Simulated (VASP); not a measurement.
Here is a VASP 6.6.1 calculation.

INCAR

```
ALGO     = Fast           # electronic algorithm
EDIFF    = 1E-6           # SCF threshold, eV
ENCUT    = 520            # plane-wave cutoff, eV
GGA      = PE             # functional
ISIF     = 2              # what is computed and relaxed
ISMEAR   = 1              # smearing method
LASPH    = T              # aspherical terms in the spheres
LCHARG   = F              # write CHGCAR
LREAL    = Auto         
LWAVE    = F              # write WAVECAR
NBANDS   = 96             # bands
NELM     = 60             # most SCF steps
PREC     = Accurate       # precision mode
SIGMA    = 0.15           # smearing width, eV
```

KPOINTS

```
k-points
0
Gamma
  2 2 2
```

The input POSCAR:

```
Y8Au7
1.0
    7.2037280000      0.0000000000      0.0000000000
    0.0000000000      7.2037280000      0.0000000000
    0.0000000000      0.0000000000      7.2037280000
Au Y
7 8
Direct
   -0.0002340455      0.0002991507     -0.0013433322
   -0.0002072538      0.0002955414      0.4982274456
   -0.0000678815      0.5003110889     -0.0015335115
   -0.0004615666      0.5005287540      0.4980950141
    0.4997433273      0.0002826314      0.9983386380
    0.5002061433      0.5007479461     -0.0016955110
    0.5000614959      0.5002011459      0.4985912850
    0.2539635033      0.2461786453      0.2525145314
    0.2541379963      0.2460949386      0.7440979171
    0.2540867728      0.7545012804      0.2526654255
    0.2540408244      0.7545129411      0.7441682973
    0.7454233419      0.2461065992      0.2527781449
    0.7456226831      0.2461873908      0.7443463995
    0.7456043593      0.7545798509      0.2527056824
    0.7456666881      0.7548108424      0.7442364565
```

Potentials or basis: VASP PAW PBE potentials, release 64 (Au, Y_sv).

Launch:

```sh
$ cat potpaw_PBE.64/Au/POTCAR potpaw_PBE.64/Y_sv/POTCAR > POTCAR
$ mpirun -np 1 vasp_std > vasp.out
```

Q: What does it give for the band gap on the k mesh?

A: None (metal or under the smearing width).

Q: Predict the largest force.

A: 0.010 eV/Å.

Q: Predict the pressure.

A: -2.1 GPa.

Forces on the atoms (eV/Å):
```
Au   0.002 -0.001  0.001
Au   0.002  0.002  0.003
Au  -0.002  0.000  0.001
Au   0.002 -0.002  0.004
Au   0.000  0.000  0.001
Au  -0.004 -0.004  0.001
Au  -0.003  0.003  0.000
Y    0.006 -0.004  0.007
Y    0.001 -0.004 -0.005
Y    0.004  0.006  0.004
Y    0.003  0.006 -0.005
Y   -0.002 -0.004  0.001
Y   -0.001 -0.004 -0.007
Y   -0.005  0.005  0.002
Y   -0.004  0.001 -0.006
```

Caveat: the k mesh is coarse (spacing up to 0.44 Å⁻¹), so the values aren't converged. Spin-orbit coupling is left out, which matters for the levels of Au.

The PBE single point behind this (15 atoms in its input) took 7 min (wall time) on one MPI rank of Intel Xeon 6975P-C (Granite Rapids). The host was shared, so the time is rough.
